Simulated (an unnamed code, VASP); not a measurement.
# SnS2: VASP beside the unnamed code, part 2 of 2

Aim: how closely do two programs agree when they are given the same cell, functional and k mesh? The structure shown is the start of the unnamed-code relaxation below; VASP solves that cell, so the two are compared at the walk's first step.

VASP 6.6.1 and the unnamed code.

So far. Step 4 (Differences): The forces differ by 2.1 meV/Å r.m.s., which is 2.3 % of the r.m.s. force of 0.093 eV/Å (both taken over all components). Where the cell holds vacuum, a pressure given here is an average over it and none of the material.

## 6. VASP: single point, PBE with D3(BJ), start cell, pair 2

Level of this step: PBE with D3(BJ); plane waves and PAW (S, Sn_d) (VASP).

The same cell, functional, mesh and smearing now go to VASP, with its own data sets.

Contents of INCAR:

```
SYSTEM = SnS2
PREC = Accurate
ENCUT = 400
EDIFF = 1E-06
NELM = 120
ISMEAR = -1
SIGMA = 0.02
LREAL = .FALSE.
ALGO = Normal
GGA = PE
IVDW = 12
NBANDS = 32
LORBIT = 11
LWAVE = .FALSE.
LCHARG = .FALSE.
ISIF = 2
LDIPOL = .TRUE.
IDIPOL = 3
DIPOL = 0.5 0.5 0.5
LVHAR = .TRUE.
LASPH = .TRUE.
GGA_COMPAT = .FALSE.
EFERMI = MIDGAP
NELMDL = -8
KPAR = 2
```

Contents of POSCAR:

```
SnS2
1.0
    3.6758470000      0.0000000000      0.0000000000
   -1.8379230000      3.1833770000      0.0000000000
    0.0000000000      0.0000000000     45.4000000000
S Sn
4 2
Direct
    0.0000000000      0.0000000000      0.3998729295
    0.6666665377      0.3333334380      0.4642355727
    0.0000000000      0.0000000000      0.5357644273
    0.3333331903      0.6666665620      0.6001270705
    0.3333331903      0.6666665620      0.4320580837
    0.6666665377      0.3333334380      0.5679495815
```

Contents of KPOINTS:

```
Automatic mesh
0
Gamma
6 6 1
0 0 0
```

PAW data sets: S and Sn_d (PBE family, release 64).

Run with:

```
$ mpirun -np 2 vasp_std
```

Numbers of over 12 decimals in the logs are rounded to 6 here.

The log of the run:

```text
[banner, memory and clock lines left out]
running    2 mpi-ranks, on    1 nodes
[...]
LDA part: xc-table for (Slater+PW92), standard interpolation
 POSCAR, INCAR and KPOINTS ok, starting setup
[...]
entering main loop
       N       E                     dE             d eps       ncg     rms          rms(c)
DAV:   1     0.388583325608E+03    0.38858E+03   -0.19755E+04   560   0.110E+03
DAV:   2     0.254159211201E+02   -0.36317E+03   -0.35746E+03   592   0.268E+02
DAV:   3    -0.252365005783E+02   -0.50652E+02   -0.50384E+02   536   0.122E+02
DAV:   4    -0.273759438617E+02   -0.21394E+01   -0.21330E+01   608   0.292E+01
[...]
DAV:  25    -0.263845500033E+02   -0.15372E-05   -0.15465E-08   336   0.466E-04    0.302E-04
DAV:  26    -0.263845510553E+02   -0.10521E-05   -0.14202E-08   368   0.336E-04    0.226E-04
DAV:  27    -0.263845513864E+02   -0.33105E-06   -0.35616E-09   336   0.244E-04
   1 F= -.27987983E+02 E0= -.27987983E+02  d E =-.177858E-17
```

OUTCAR, selected parts (step 6):

```text
 Edisp (eV)   -1.60343

  Total      -0.01577    -0.01577     0.67426    -0.00000     0.00000    -0.00000
  in kB      -0.04755    -0.04755     2.03347    -0.00000     0.00000    -0.00000
  external pressure =        0.65 kB  Pullay stress =        0.00 kB

 POSITION                                       TOTAL-FORCE (eV/Angst)
 -----------------------------------------------------------------------------------
      0.00000      0.00000     18.15423         0.000000     -0.000000     -0.189734
      1.83792      1.06113     21.07630        -0.000000     -0.000000      0.239917
      0.00000      0.00000     24.32370         0.000000     -0.000000     -0.233511
     -0.00000      2.12225     27.24577         0.000000     -0.000000      0.185859
     -0.00000      2.12225     19.61544         0.000000      0.000000      0.033094
      1.83792      1.06113     25.78491         0.000000      0.000000     -0.035624
 -----------------------------------------------------------------------------------
    total drift:                                0.000911      0.000000      0.000019

  FREE ENERGIE OF THE ION-ELECTRON SYSTEM (eV)
  ---------------------------------------------------
  free  energy   TOTEN  =       -27.9879826926 eV

  energy  without entropy=      -27.9879826926  energy(sigma->0) =      -27.98798269

[... 3 further parts left out ...]
[key lines of the parts left out:]
E-fermi :  -3.1169
```

## 7. Side by side

Forces (eV/Å; atoms numbered as in POSCAR):

```
atom       unnamed x, y, z          VASP x, y, z
  S1  0.000, 0.000, -0.194  0.000, 0.000, -0.190
  S2   0.000, 0.000, 0.245   0.000, 0.000, 0.240
  S3  0.000, 0.000, -0.238  0.000, 0.000, -0.234
  S4   0.000, 0.000, 0.190   0.000, 0.000, 0.186
 Sn5   0.000, 0.000, 0.033   0.000, 0.000, 0.033
 Sn6  0.000, 0.000, -0.035  0.000, 0.000, -0.036
```

The forces differ by 2.2 meV/Å r.m.s., which is 2.2 % of the r.m.s. force of 0.101 eV/Å (both taken over all components). Where the cell holds vacuum, a pressure given here is an average over it and none of the material.

## 8. The unnamed code: relaxation, PBE with D3(BJ)

The two programs are compared at the cell with which this relaxation starts, whose forces are those of its first step. This pair takes another cell of the material, with 9 atoms against 6 for the pair before.

The structure compared here is the start of the unnamed-code relaxation; VASP solves that cell, so the two are compared at the walk's first step.

Contents of input.yaml:

```yaml
crystal:
  lattice:
    - [3.6758468805, 0.0, 0.0]
    - [-1.8379234403, 3.1833767789, 0.0]
    - [0.0, 0.0, 57.7]
  atoms:
    - { symbol: S, position: [0.0, 0.0, 0.3677555175] }
    - { symbol: Sn, position: [0.33333333, 0.66666666, 0.393079721] }
    - { symbol: S, position: [0.66666667, 0.33333334, 0.4183978844] }
    - { symbol: S, position: [0.0, 0.0, 0.4746788165] }
    - { symbol: Sn, position: [0.66666667, 0.33333334, 0.50000302] }
    - { symbol: S, position: [0.33333333, 0.66666666, 0.5253211835] }
    - { symbol: S, position: [0.0, 0.0, 0.5816021156] }
    - { symbol: Sn, position: [0.33333333, 0.66666666, 0.6069263112] }
    - { symbol: S, position: [0.66666667, 0.33333334, 0.6322444825] }
  periodic: [true, true, false]
kpoints:
  mp_grid: { grid: [6, 6, 1] }
hamiltonian:
  xc: pbe
  dispersion: d3bj
  pseudopotentials: { kind: paw, paw: { folder: soft_1 } }
scf:
  occupations: { method: fermi_dirac, width: 0.02 }
relax:
  f_tol: 0.01
  max_steps: 100
  cell: {}
```

Run with:

```
$ dft run input.yaml --threads 4 --pin off --max-ram 17510MiB --backend cpu --events-out ev --progress --plain --runs-dir out
```

The log of the run:

```text
[...]
Crystal: 9 atoms, lattice volume = 675.183 Å³
Basis set: ecut = 420 eV, 13153 PW (Γ), exchange–correlation on 50×50×800 points (8 copies of the dense FFT grid, shifted against one another)
Bands: 48, of which v1, the nominal top of the filled ones, is band 39 counted from 1 (38 counted from 0)
Symmetry: 6 space group operations
[...]
k-points: 7 of 36 (time reversal used)
[...]
- { symbol: S, position: [0.666667, 0.333333, 0.424537] }
    - { symbol: S, position: [-2.080706306551313e-19, -1.0403531532897654e-19, 0.474369] }
    - { symbol: Sn, position: [0.666667, 0.333333, 0.500008] }
    - { symbol: S, position: [0.333333, 0.666667, 0.525613] }
    - { symbol: S, position: [-4.111917215483884e-18, -2.055958607769912e-18, 0.575472] }
    - { symbol: Sn, position: [0.333333, 0.666667, 0.601117] }
    - { symbol: S, position: [0.666667, 0.333333, 0.626774] }
[key lines of the parts left out:]
SCF converged after 8 iterations
Free energy (F): -23491.163296 eV
Fermi energy:    -6.015322 eV
P = ½ c Tr σ = -0.0007 N/m
```

Run time: 51 s. Hardware: 4 threads of Arm Neoverse V1, shared host; peak memory 1 GiB.

## 9. VASP: single point, PBE with D3(BJ), start cell, pair 3

The same cell, functional, mesh and smearing now go to VASP, with its own data sets.

INCAR, as its differences from that of step 6:

```diff
@@ -11,3 +11,3 @@
 IVDW = 12
-NBANDS = 32
+NBANDS = 48
 LORBIT = 11
```

Contents of POSCAR:

```
SnS2
1.0
    3.6758470000      0.0000000000      0.0000000000
   -1.8379230000      3.1833770000      0.0000000000
    0.0000000000      0.0000000000     57.7000000000
S Sn
6 3
Direct
    0.0000000000      0.0000000000      0.3677555113
    0.6666665377      0.3333334380      0.4183978856
    0.0000000000      0.0000000000      0.4746788215
    0.3333331903      0.6666665620      0.5253211785
    0.0000000000      0.0000000000      0.5816021144
    0.6666665377      0.3333334380      0.6322444887
    0.3333331903      0.6666665620      0.3930797227
    0.6666665377      0.3333334380      0.5000030156
    0.3333331903      0.6666665620      0.6069263085
```

KPOINTS is that of step 6.

Run with:

```
$ mpirun -np 2 vasp_std
```

The log of the run:

```text
[banner, memory and clock lines left out]
running    2 mpi-ranks, on    1 nodes
[...]
LDA part: xc-table for (Slater+PW92), standard interpolation
|                                                                             |
|           W    W    AA    RRRRR   N    N  II  N    N   GGGG   !!!           |
|           W    W   A  A   R    R  NN   N  II  NN   N  G    G  !!!           |
|           W    W  A    A  R    R  N N  N  II  N N  N  G       !!!           |
|           W WW W  AAAAAA  RRRRR   N  N N  II  N  N N  G  GGG   !            |
|           WW  WW  A    A  R   R   N   NN  II  N   NN  G    G                |
|           W    W  A    A  R    R  N    N  II  N    N   GGGG   !!!           |
|                                                                             |
|     One of the lattice vectors is very long (>50 A), but AMIN is rather     |
|     large. This can spoil convergence since charge sloshing might occur     |
|     along the long lattice vector. If problems with convergence are         |
|     observed, try to decrease AMIN to a smaller value (e.g. 0.01).          |
|     Note: This warning only applies if the self-consistency cycle is        |
|     used.                                                                   |
|                                                                             |

 POSCAR, INCAR and KPOINTS ok, starting setup
[...]
entering main loop
       N       E                     dE             d eps       ncg     rms          rms(c)
DAV:   1     0.636964245155E+03    0.63696E+03   -0.29595E+04   800   0.115E+03
DAV:   2     0.464959989554E+02   -0.59047E+03   -0.57846E+03   880   0.288E+02
DAV:   3    -0.369225179423E+02   -0.83419E+02   -0.82767E+02   792   0.133E+02
DAV:   4    -0.410337240347E+02   -0.41112E+01   -0.40937E+01   912   0.339E+01
[...]
DAV:  25    -0.395715768581E+02   -0.17963E-05   -0.26242E-08   464   0.734E-04    0.804E-04
DAV:  26    -0.395715782347E+02   -0.13766E-05   -0.14785E-08   480   0.505E-04    0.561E-04
DAV:  27    -0.395715788012E+02   -0.56652E-06   -0.13392E-08   464   0.450E-04
   1 F= -.42091156E+02 E0= -.42091156E+02  d E =-.524269E-17
```

From OUTCAR (step 9):

```text
 Edisp (eV)   -2.51958

  Total      -0.07684    -0.07684     0.77326    -0.00000     0.00000     0.00000
  in kB      -0.18234    -0.18234     1.83491    -0.00000     0.00000     0.00000
  external pressure =        0.49 kB  Pullay stress =        0.00 kB

 POSITION                                       TOTAL-FORCE (eV/Angst)
 -----------------------------------------------------------------------------------
      0.00000      0.00000     21.21949         0.000000      0.000000     -0.189367
      1.83792      1.06113     24.14156        -0.000000      0.000000      0.240673
      0.00000      0.00000     27.38897         0.000000      0.000000     -0.227171
     -0.00000      2.12225     30.31103        -0.000000     -0.000000      0.226446
      0.00000      0.00000     33.55844         0.000000      0.000000     -0.234247
      1.83792      1.06113     36.48051        -0.000000      0.000000      0.185534
     -0.00000      2.12225     22.68070         0.000000     -0.000000      0.033593
      1.83792      1.06113     28.85017         0.000000      0.000000      0.000763
     -0.00000      2.12225     35.01965         0.000000      0.000000     -0.036224
 -----------------------------------------------------------------------------------
    total drift:                                0.001385     -0.000037     -0.000101

  FREE ENERGIE OF THE ION-ELECTRON SYSTEM (eV)
  ---------------------------------------------------
  free  energy   TOTEN  =       -42.0911555446 eV

  energy  without entropy=      -42.0911555446  energy(sigma->0) =      -42.09115554

[... 3 further parts left out ...]
[key lines of the parts left out:]
E-fermi :  -2.6098
```

## 10. Side by side

Forces (eV/Å; atoms numbered as in POSCAR):

```
atom       unnamed x, y, z          VASP x, y, z
  S1  0.000, 0.000, -0.194  0.000, 0.000, -0.189
  S2   0.000, 0.000, 0.246   0.000, 0.000, 0.241
  S3  0.000, 0.000, -0.232  0.000, 0.000, -0.227
  S4   0.000, 0.000, 0.231   0.000, 0.000, 0.226
  S5  0.000, 0.000, -0.239  0.000, 0.000, -0.234
  S6   0.000, 0.000, 0.190   0.000, 0.000, 0.186
 Sn7   0.000, 0.000, 0.034   0.000, 0.000, 0.034
 Sn8   0.000, 0.000, 0.001   0.000, 0.000, 0.001
 Sn9  0.000, 0.000, -0.036  0.000, 0.000, -0.036
```

The forces differ by 2.3 meV/Å r.m.s., which is 2.2 % of the r.m.s. force of 0.103 eV/Å (both taken over all components). Where the cell holds vacuum, a pressure given here is an average over it and none of the material.

## 11. Summary of results

```json
{
 "r.m.s. force difference (single point, PBE with D3(BJ), start cell, pair 1)": "2.1 meV/Å",
 "r.m.s. force difference (single point, PBE with D3(BJ), start cell, pair 2)": "2.2 meV/Å",
 "r.m.s. force difference (single point, PBE with D3(BJ), start cell, pair 3)": "2.3 meV/Å"
}
```

The r.m.s. force difference is 2.3 meV/Å (single point, PBE with D3(BJ), start cell, pair 3), within the 12 meV/Å picked in this series as the mark of a large difference. 3 further pairs of this series are not shown here. How closely two codes agree says nothing of how well the functional describes the real material.

[Lines on the potential files, build, host, timing and source positions are cut from VASP's logs without a mark.]

[Logs are printed without paths, hosts, clocks, repeated set-up lines and the standing remarks that a program may print on its own settings, such as how far it seeks lower states.]

[Hosts, paths, dates, database ids (printed as entryN), source tags and the programs' standing remarks are cut or masked in the printed files.]

[VASP runs that did not converge can be left out without a line of their own.]
